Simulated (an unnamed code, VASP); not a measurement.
# Cross-check of CuF2 (CuF2 monolayer) between VASP and the unnamed code, part 2 of 3

Wanted: the spread between two codes on one cell, functional and k mesh. The cell is taken from a series of runs on this material, whose earlier steps may have relaxed, scaled, displaced or heated it; both programs get it as it stands.

VASP 6.6.1 and the unnamed code.

So far: The structure; the unnamed code: single point, LDA, DFT+U.

## Step 3: VASP: single point, LDA, DFT+U

Level of this step: LDA, DFT+U (Cu d 9 eV), spin-polarised from a ferromagnetic start; plane waves and PAW (Cu, F) (VASP).

The same cell, functional (in two slightly different forms), mesh and smearing now go to VASP, with its own data sets and cutoff.

Lines of VASP's logs that name or quote its potential files are left out.

Input file INCAR:

```
SYSTEM = CuF2
PREC = Accurate
ENCUT = 520
EDIFF = 1E-06
NELM = 200
ISMEAR = -1
SIGMA = 0.05
LREAL = .FALSE.
ALGO = Normal
GGA = PW92
NBANDS = 36
ISPIN = 2
MAGMOM = 0.81 0.81 0.08 0.08 0.08 0.08
LDAU = .TRUE.
LDAUTYPE = 2
LDAUL = 2 -1
LDAUU = 9 0
LDAUJ = 0 0
LDAUPRINT = 1
LASPH = .TRUE.
LMAXMIX = 4
LORBIT = 11
LWAVE = .FALSE.
LCHARG = .FALSE.
ISIF = 2
GGA_COMPAT = .FALSE.
KPAR = 2
```

Input file POSCAR:

```
CuF2
1.0
    3.7327980000      3.7327980000      0.0000000000
    0.0000000000      7.4655960000      0.0000000000
    0.0000000000      0.0000000000     15.0000000000
Cu F
2 4
Direct
    0.0000000000      0.0000000000      0.5000000000
    0.0000000000      0.5000000000      0.5000000000
    0.5000000000      0.7500000000      0.5000000000
    0.5000000000      0.2500000000      0.5000000000
    0.0000000000      0.2500000000      0.5000000000
    0.0000000000      0.7500000000      0.5000000000
```

Input file KPOINTS:

```
Automatic mesh
0
Gamma
9 9 1
0 0 0
```

The projector-augmented-wave data sets are Cu and F (LDA family, release 64).

Command:

```bash
mpirun -np 2 vasp_std
```

Numbers of over 12 decimals in the logs are rounded to 6 here.

What it wrote:

```text
[banner, memory and clock lines left out]
running    2 mpi-ranks, on    1 nodes
 distrk:  each k-point on    1 cores,    2 groups
 distr:  one band on    1 cores,    1 groups

 POSCAR found type information on POSCAR CuF
 POSCAR found :  2 types and       6 ions
|                                                                             |
|               ----> ADVICE to this user running VASP <----                  |
|                                                                             |
|     You enforced a specific xc type in the INCAR file but a different       |
|     [... a line on the potential file left out ...]
|     I HOPE YOU KNOW WHAT YOU ARE DOING!                                     |
|                                                                             |

 LDA part: xc-table for (Slater(with rela. corr.)+PW92), standard interpolation
 POSCAR, INCAR and KPOINTS ok, starting setup
 FFT: planning ... GRIDC
 FFT: planning ... GRID_SOFT
 FFT: planning ... GRID
 WAVECAR not read
 entering main loop
       N       E                     dE             d eps       ncg     rms          rms(c)
DAV:   1     0.545806726609E+03    0.54581E+03   -0.19175E+04  2160   0.113E+03
DAV:   2     0.799147848317E+02   -0.46589E+03   -0.42186E+03  2808   0.299E+02
DAV:   3    -0.191106582123E+02   -0.99025E+02   -0.96787E+02  2588   0.167E+02
DAV:   4    -0.240074433606E+02   -0.48968E+01   -0.48847E+01  2780   0.510E+01
DAV:   5    -0.241217177598E+02   -0.11427E+00   -0.11426E+00  2524   0.671E+00    0.130E+01
DAV:   6    -0.220877351544E+02    0.20340E+01   -0.21103E+01  3160   0.106E+02    0.496E+00
DAV:   7    -0.226843933343E+02   -0.59666E+00   -0.59748E+00  3036   0.183E+01    0.357E+00
DAV:   8    -0.227174152588E+02   -0.33022E-01   -0.39082E-01  3100   0.851E+00    0.210E+00
DAV:   9    -0.227573700302E+02   -0.39955E-01   -0.21887E-01  3256   0.106E+01    0.915E-01
DAV:  10    -0.227648907636E+02   -0.75207E-02   -0.73741E-02  3340   0.373E+00    0.301E-01
DAV:  11    -0.227680203314E+02   -0.31296E-02   -0.12840E-02  2812   0.141E+00    0.150E-01
DAV:  12    -0.227696640048E+02   -0.16437E-02   -0.86917E-04  2860   0.539E-01    0.101E-01
DAV:  13    -0.227709702443E+02   -0.13062E-02   -0.86654E-04  2752   0.567E-01    0.457E-02
DAV:  14    -0.227716389134E+02   -0.66867E-03   -0.29610E-04  3004   0.248E-01    0.318E-02
[...]
DAV:  19    -0.227734256522E+02   -0.27133E-03   -0.13773E-05  2272   0.238E-02    0.505E-03
DAV:  20    -0.227735388766E+02   -0.11322E-03   -0.58138E-06  2508   0.244E-02    0.381E-03
DAV:  21    -0.227735972612E+02   -0.58385E-04   -0.25030E-06  1788   0.103E-02    0.155E-03
DAV:  22    -0.227736393499E+02   -0.42089E-04   -0.20821E-06  1884   0.879E-03    0.214E-03
DAV:  23    -0.227736431036E+02   -0.37538E-05   -0.20198E-07  1632   0.570E-03    0.931E-04
DAV:  24    -0.227736466999E+02   -0.35962E-05   -0.49228E-07  1468   0.579E-03    0.901E-04
DAV:  25    -0.227736478305E+02   -0.11306E-05   -0.12134E-07  1580   0.489E-03    0.569E-04
DAV:  26    -0.227736487804E+02   -0.94987E-06   -0.58231E-08  1476   0.274E-03
   1 F= -.22773649E+02 E0= -.22773649E+02  d E =-.403397E-10  mag=     2.0000
```

From OUTCAR (step 3):

```text
ion  position               nearest neighbor table
   1  0.000  0.000  0.500-   3 1.87   5 1.87   6 1.87   4 1.87
   2  0.000  0.500  0.500-   4 1.87   5 1.87   6 1.87   3 1.87
   3  0.500  0.750  0.500-   2 1.87   1 1.87
   4  0.500  0.250  0.500-   1 1.87   2 1.87
   5  0.000  0.250  0.500-   1 1.87   2 1.87
   6  0.000  0.750  0.500-   1 1.87   2 1.87

  LATTYP: Found a simple tetragonal cell.
 ALAT       =     5.2789735572
 C/A-ratio  =     2.8414614768

 Subroutine GETGRP returns: Found 16 space group operations
 (whereof 16 operations were pure point group operations)

The static configuration has the point symmetry D_4h.

 Found     15 irreducible k-points:

   k-points           NKPTS =     15   k-points in BZ     NKDIM =     15   number of bands    NBANDS=     36

   dimension x,y,z NGX =    40 NGY =   56 NGZ =  112
   dimension x,y,z NGXF=    80 NGYF=  112 NGZF=  224

   ENCUT  =  520.0 eV  38.22 Ry    6.18 a.u.   9.82 13.88 27.89*2*pi/ulx,y,z

   NELECT =      50.0000    total number of electrons

 k-points in reciprocal lattice and weights: Automatic mesh
   0.00000000  0.00000000  0.00000000       0.012
   0.11111111  0.00000000  0.00000000       0.049
   0.22222222  0.00000000  0.00000000       0.049
   0.33333333  0.00000000  0.00000000       0.049
   0.44444444  0.00000000  0.00000000       0.049
   0.00000000  0.11111111  0.00000000       0.049
   0.22222222  0.11111111  0.00000000       0.099
   0.33333333  0.11111111  0.00000000       0.099
   0.44444444  0.11111111  0.00000000       0.099
[...]
0.44444444  0.33333333  0.00000000       0.099
   0.00000000  0.44444444  0.00000000       0.049

atom =   1  type =  1  l = 2

 onsite density matrix

spin component  1

  0.9946 -0.0000 -0.0000  0.0000  0.0000
 -0.0000  0.9863 -0.0000 -0.0000 -0.0000
 -0.0000 -0.0000  0.9801  0.0000  0.0000
  0.0000 -0.0000  0.0000  0.9863 -0.0000
  0.0000 -0.0000  0.0000 -0.0000  1.0521

spin component  2

  0.9940 -0.0000 -0.0000 -0.0000 -0.0000
 -0.0000  0.9855  0.0000 -0.0000  0.0000
 -0.0000  0.0000  0.9771 -0.0000  0.0000
 -0.0000 -0.0000 -0.0000  0.9855  0.0000
 -0.0000  0.0000  0.0000  0.0000  0.1857

 occupancies and eigenvectors

  o =  0.1857  v =  0.0000  0.0000  0.0000  0.0000  0.0000  0.0000 -0.0000  0.0000  0.0000 -1.0000      0.0000  0.0000  0.0000  0.0000  0.0000  0.0000  0.0000  0.0000  0.0000  0.0000
  o =  0.9771  v =  0.0000  0.0000  0.0000  0.0000  0.0000  0.0000  0.0000 -1.0000 -0.0000 -0.0000      0.0000  0.0000  0.0000  0.0000  0.0000  0.0000  0.0000  0.0000  0.0000  0.0000
  o =  0.9801  v =  0.0000 -0.0000  1.0000 -0.0000 -0.0000  0.0000  0.0000  0.0000  0.0000  0.0000      0.0000  0.0000  0.0000  0.0000  0.0000  0.0000  0.0000  0.0000  0.0000  0.0000
  o =  0.9855  v =  0.0000  0.0000  0.0000  0.0000  0.0000  0.0000  0.6278  0.0000 -0.7784  0.0000      0.0000  0.0000  0.0000  0.0000  0.0000  0.0000  0.0000  0.0000  0.0000  0.0000
  o =  0.9855  v =  0.0000  0.0000  0.0000  0.0000  0.0000  0.0000  0.7784  0.0000  0.6278  0.0000      0.0000  0.0000  0.0000  0.0000  0.0000  0.0000  0.0000  0.0000  0.0000  0.0000
  o =  0.9863  v =  0.0000  0.9881  0.0000  0.1538 -0.0000  0.0000  0.0000  0.0000  0.0000  0.0000      0.0000  0.0000  0.0000  0.0000  0.0000  0.0000  0.0000  0.0000  0.0000  0.0000
  o =  0.9863  v =  0.0000  0.1538  0.0000 -0.9881 -0.0000  0.0000  0.0000  0.0000  0.0000  0.0000      0.0000  0.0000  0.0000  0.0000  0.0000  0.0000  0.0000  0.0000  0.0000  0.0000
  o =  0.9940  v =  0.0000  0.0000  0.0000  0.0000  0.0000  1.0000  0.0000  0.0000  0.0000  0.0000      0.0000  0.0000  0.0000  0.0000  0.0000  0.0000  0.0000  0.0000  0.0000  0.0000
  o =  0.9946  v =  1.0000  0.0000  0.0000  0.0000  0.0000  0.0000  0.0000  0.0000  0.0000  0.0000      0.0000  0.0000  0.0000  0.0000  0.0000  0.0000  0.0000  0.0000  0.0000  0.0000
  o =  1.0521  v =  0.0000  0.0000 -0.0000  0.0000 -1.0000  0.0000  0.0000  0.0000  0.0000  0.0000      0.0000  0.0000  0.0000  0.0000  0.0000  0.0000  0.0000  0.0000  0.0000  0.0000

atom =   2  type =  1  l = 2

 onsite density matrix

spin component  1

  0.9946  0.0000  0.0000 -0.0000 -0.0000
  0.0000  0.9863 -0.0000  0.0000 -0.0000
  0.0000 -0.0000  0.9801  0.0000 -0.0000
 -0.0000  0.0000  0.0000  0.9863 -0.0000
 -0.0000 -0.0000 -0.0000 -0.0000  1.0521

spin component  2

  0.9940 -0.0000  0.0000  0.0000  0.0000
 -0.0000  0.9855  0.0000  0.0000  0.0000
  0.0000  0.0000  0.9771 -0.0000 -0.0000
  0.0000  0.0000 -0.0000  0.9855  0.0000
  0.0000  0.0000 -0.0000  0.0000  0.1857

 occupancies and eigenvectors

  o =  0.1857  v =  0.0000  0.0000  0.0000  0.0000  0.0000  0.0000 -0.0000 -0.0000 -0.0000  1.0000      0.0000  0.0000  0.0000  0.0000  0.0000  0.0000  0.0000  0.0000  0.0000  0.0000
  o =  0.9771  v =  0.0000  0.0000  0.0000  0.0000  0.0000  0.0000  0.0000  1.0000  0.0000  0.0000      0.0000  0.0000  0.0000  0.0000  0.0000  0.0000  0.0000  0.0000  0.0000  0.0000
  o =  0.9801  v =  0.0000  0.0000 -1.0000 -0.0000  0.0000  0.0000  0.0000  0.0000  0.0000  0.0000      0.0000  0.0000  0.0000  0.0000  0.0000  0.0000  0.0000  0.0000  0.0000  0.0000
  o =  0.9855  v =  0.0000  0.0000  0.0000  0.0000  0.0000  0.0000  0.9659 -0.0000 -0.2589 -0.0000      0.0000  0.0000  0.0000  0.0000  0.0000  0.0000  0.0000  0.0000  0.0000  0.0000
  o =  0.9855  v =  0.0000  0.0000  0.0000  0.0000  0.0000  0.0000  0.2589 -0.0000  0.9659 -0.0000      0.0000  0.0000  0.0000  0.0000  0.0000  0.0000  0.0000  0.0000  0.0000  0.0000
  o =  0.9863  v =  0.0000 -0.3188 -0.0000  0.9478 -0.0000  0.0000  0.0000  0.0000  0.0000  0.0000      0.0000  0.0000  0.0000  0.0000  0.0000  0.0000  0.0000  0.0000  0.0000  0.0000
  o =  0.9863  v =  0.0000  0.9478  0.0000  0.3188  0.0000  0.0000  0.0000  0.0000  0.0000  0.0000      0.0000  0.0000  0.0000  0.0000  0.0000  0.0000  0.0000  0.0000  0.0000  0.0000
  o =  0.9940  v =  0.0000  0.0000  0.0000  0.0000  0.0000  1.0000  0.0000  0.0000  0.0000  0.0000      0.0000  0.0000  0.0000  0.0000  0.0000  0.0000  0.0000  0.0000  0.0000  0.0000
  o =  0.9946  v =  1.0000  0.0000  0.0000  0.0000  0.0000  0.0000  0.0000  0.0000  0.0000  0.0000      0.0000  0.0000  0.0000  0.0000  0.0000  0.0000  0.0000  0.0000  0.0000  0.0000
  o =  1.0521  v =  0.0000  0.0000 -0.0000  0.0000 -1.0000  0.0000  0.0000  0.0000  0.0000  0.0000      0.0000  0.0000  0.0000  0.0000  0.0000  0.0000  0.0000  0.0000  0.0000  0.0000

 average (electrostatic) potential at core
       1 -76.9739       2 -76.9739       3 -82.9472       4 -82.9472       5 -82.9472
       6 -82.9472

 E-fermi :  -5.4128

 spin component 1
 k-point     1 :       0.0000    0.0000    0.0000
  band No.  band energies     occupation
    ...
     22      -7.5628      1.00000
     23      -7.4272      1.00000
     24      -7.4271      1.00000
     25      -6.6750      1.00000
     26      -6.4335      1.00000
     27      -1.4801      0.00000
     28       0.6229      0.00000
     29       1.2993      0.00000
     30       2.2290      0.00000
     31       2.7451      0.00000
    ...

 k-point     2 :       0.1111    0.0000    0.0000
  band No.  band energies     occupation
    ...
     22      -7.5673      1.00000
     23      -7.4973      1.00000
     24      -7.4245      1.00000
     25      -6.7522      1.00000
     26      -6.6097      1.00000
     27      -1.2627      0.00000
     28       0.7208      0.00000
     29       1.4369      0.00000
     30       2.2030      0.00000
     31       2.6540      0.00000
    ...

 k-point     3 :       0.2222    0.0000    0.0000
  band No.  band energies     occupation
    ...
     22      -7.6486      1.00000
     23      -7.5784      1.00000
     24      -7.4178      1.00000
     25      -7.1163      1.00000
     26      -6.9538      1.00000
     27      -0.6721      0.00000
     28       1.0052      0.00000
     29       1.8461      0.00000
     30       1.9417      0.00000
     31       2.1311      0.00000
    ...

 k-point     4 :       0.3333    0.0000    0.0000
  band No.  band energies     occupation
    ...
     22      -7.8602      1.00000
     23      -7.6227      1.00000
     24      -7.5910      1.00000
     25      -7.4101      1.00000
     26      -7.1998      1.00000
     27       0.1476      0.00000
     28       1.4179      0.00000
     29       1.4395      0.00000
     30       2.0420      0.00000
     31       2.5068      0.00000
    ...

 k-point     5 :       0.4444    0.0000    0.0000
  band No.  band energies     occupation
    ...
     22      -8.0768      1.00000
     23      -7.6032      1.00000
     24      -7.5992      1.00000
     25      -7.4051      1.00000
     26      -7.3780      1.00000
     27       0.9513      0.00000
     28       1.1506      0.00000
     29       1.8850      0.00000
     30       1.9811      0.00000
     31       2.8828      0.00000
    ...

 k-point     6 :       0.0000    0.1111    0.0000
  band No.  band energies     occupation
    ...
     22      -7.5659      1.00000
     23      -7.4843      1.00000
     24      -7.4033      1.00000
     25      -6.7191      1.00000
     26      -6.5165      1.00000
     27      -1.3704      0.00000
     28       0.6720      0.00000
     29       1.3681      0.00000
     30       2.2134      0.00000
     31       2.7972      0.00000
    ...

  Total       -5.7008471     -5.7008471     -0.1685990      0.0000000      0.0000000      0.0000000
  in kB      -21.8504175    -21.8504175     -0.6462126      0.0000000      0.0000000      0.0000000
  external PRESSURE =     -14.7823492 kB  Pullay stress =       0.0000000 kB

  energy-cutoff  :      520.00
  volume of cell :      418.01
      direct lattice vectors                 reciprocal lattice vectors
     3.732798000  3.732798000  0.000000000     0.267895557  0.000000000  0.000000000
     0.000000000  7.465596000  0.000000000    -0.133947779  0.133947779  0.000000000
     0.000000000  0.000000000 15.000000000     0.000000000  0.000000000  0.066666667

 POSITION                                       TOTAL-FORCE (eV/Angst)
 -----------------------------------------------------------------------------------
      0.00000      0.00000      7.50000         0.000000      0.000000     -0.000000
      0.00000      3.73280      7.50000        -0.000000      0.000000     -0.000000
      1.86640      7.46560      7.50000        -0.000000     -0.000000      0.000000
      1.86640      3.73280      7.50000        -0.000000      0.000000      0.000000
      0.00000      1.86640      7.50000         0.000000     -0.000000      0.000000
      0.00000      5.59920      7.50000         0.000000      0.000000      0.000000
 -----------------------------------------------------------------------------------
    total drift:                                0.000000      0.000000      0.000000

  FREE ENERGIE OF THE ION-ELECTRON SYSTEM (eV)
  ---------------------------------------------------
  free  energy   TOTEN  =       -22.7736487804 eV

  energy  without entropy=      -22.7736487803  energy(sigma->0) =      -22.77364878

 total charge
# of ion       s       p       d       tot
------------------------------------------
    1        0.323   0.371   9.105   9.800
    2        0.323   0.371   9.105   9.800
    3        1.719   4.358   0.000   6.077
    4        1.719   4.358   0.000   6.077
    5        1.719   4.358   0.000   6.077
    6        1.719   4.358   0.000   6.077
--------------------------------------------------
tot          7.522  18.176  18.211  43.908

 magnetization (x)
# of ion       s       p       d       tot
------------------------------------------
    1        0.008   0.009   0.870   0.887
    2        0.008   0.009   0.870   0.887
    3        0.005   0.054   0.000   0.059
    4        0.005   0.054   0.000   0.059
    5        0.005   0.054   0.000   0.059
    6        0.005   0.054   0.000   0.059
--------------------------------------------------
tot          0.034   0.235   1.741   2.010

[... 6 further parts left out ...]
```

## Step 4: Comparison

Known differences besides the potentials themselves: VASP starts from the moments at which the unnamed code ended; U acts on the PAW sphere in VASP and on atomic orbitals in the unnamed code, so only states and trends compare; the data sets differ in valence electrons: 66 a cell in the unnamed code, 50 in VASP; the data sets hold 66 valence electrons in the unnamed code (default PAW (the set named soft_2) files) and 50 in VASP; the cutoff is 420 eV in the unnamed code and 520 eV in VASP; VASP's log shows a relativistic correction to its local exchange, the unnamed code's none; site moments are counted in spheres of each program's own size. Total energies have different zeros and are not compared.

The two programs side by side:

```
          quantity  unnamed  VASP  difference
 total moment (μB)    2.00  2.00        0.00
moment on Cu1 (μB)    0.81  0.89       -0.08
moment on Cu2 (μB)    0.81  0.89       -0.08
 moment on F3 (μB)    0.08  0.06       +0.02
 moment on F4 (μB)    0.08  0.06       +0.02
 moment on F5 (μB)    0.08  0.06       +0.02
 moment on F6 (μB)    0.08  0.06       +0.02
```

(Continued in part 3 of 3.)

[Lines on the potential files, build, host, timing and source positions are cut from VASP's logs without a mark.]

[Logs are printed without paths, hosts, clocks, repeated set-up lines and the standing remarks that a program may print on its own settings, such as how far it seeks lower states.]

[Hosts, paths, dates, database ids (printed as entryN), source tags and the programs' standing remarks are cut or masked in the printed files.]
